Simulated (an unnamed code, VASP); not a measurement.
Given: the input of a run of the unnamed code on CaBr.

File input.yaml:

```yaml
crystal:
  lattice:
    - [4.0841480343, 0.0, 0.0]
    - [-2.0420740171, 3.5369759505, 0.0]
    - [0.0, 0.0, 9.672126]
  atoms:
    - { symbol: Br, position: [0.679405, 0.353031, 0.534876] }
    - { symbol: Br, position: [0.331661, 0.664204, 0.03561] }
    - { symbol: Ca, position: [0.675089, 0.332242, 0.845218] }
    - { symbol: Ca, position: [0.33208, 0.671236, 0.338435] }
hamiltonian:
  xc: pbe
  pseudopotentials: { kind: paw }
kpoints:
  mp_grid: { grid: [8, 8, 3] }
scf:
  occupations: { method: fermi_dirac, width: 0.05 }
output:
  forces: true
  stress: true
  eigenvalues: true
```

Potentials or basis: unnamed-code PAW.

Command:

```bash
$ dft run input.yaml --threads 2 --pin off --max-ram 5120MiB --backend cpu --events-out ev --progress --plain --runs-dir out
```

Question: Set up the same calculation for VASP 6.6.1. Potentials there: VASP PAW PBE potentials, release 64 (Br, Ca_sv).

Answer: As run (the cutoff follows the program's own potentials):

INCAR

```
SYSTEM = CaBr
PREC = Accurate ; ENCUT = 520
EDIFF = 1E-7 ; ISMEAR = -1
SIGMA = 0.05 ; LREAL = .False.
LASPH = .True. ; NELM = 60
ALGO = Normal ; ISIF = 2
LWAVE = .False. ; LCHARG = .False.
GGA = PE ; NBANDS = 25
```

KPOINTS

```
Automatic mesh
0
Gamma
  8 8 3
  0 0 0
```

The input POSCAR:

```
CaBr
1.0
    4.0841480343      0.0000000000      0.0000000000
   -2.0420740171      3.5369759505      0.0000000000
    0.0000000000      0.0000000000      9.6721260000
Br Ca
2 2
Direct
    0.6794050000      0.3530310000      0.5348760000
    0.3316610000      0.6642040000      0.0356100000
    0.6750890000      0.3322420000      0.8452180000
    0.3320800000      0.6712360000      0.3384350000
```

Potentials or basis: VASP PAW PBE potentials, release 64 (Br, Ca_sv).

Command:

```sh
$ cat potpaw_PBE.64/Br/POTCAR potpaw_PBE.64/Ca_sv/POTCAR > POTCAR
$ mpirun -np 1 vasp_std > vasp.out
```

Both were run:

|  | VASP | unnamed code | unnamed code less VASP |
| --- | --- | --- | --- |
| gap on the k mesh at the Fermi level (eV) | none | none | - |
| pressure (GPa) | 0.6 | 0.6 | -0.06 |
| largest component of the traceless stress (GPa) | 0.60 | 0.57 | -0.032 |
| rms of the force components (eV/Å) | 0.109 | 0.106 | -0.0028 |

Atom by atom the forces differ by 0.003 eV/Å (rms over components). A gap of «none» marks a metal or a gap that the smearing closes. The functional is the same, so the differences come from potentials, cutoffs and numerics.

Run times:

- unnamed code: 24 s of wall time on 2 threads of an Intel Xeon at 2.5 GHz (Skylake/Cascade Lake), started by `dft run input.yaml --threads 2 --pin off --max-ram 5120MiB --backend cpu --events-out ev --progress --plain --runs-dir out`.

Each time is that of a single run on a shared host, so it is rough. A run may also have computed things that aren't shown. The unnamed code was a development build.
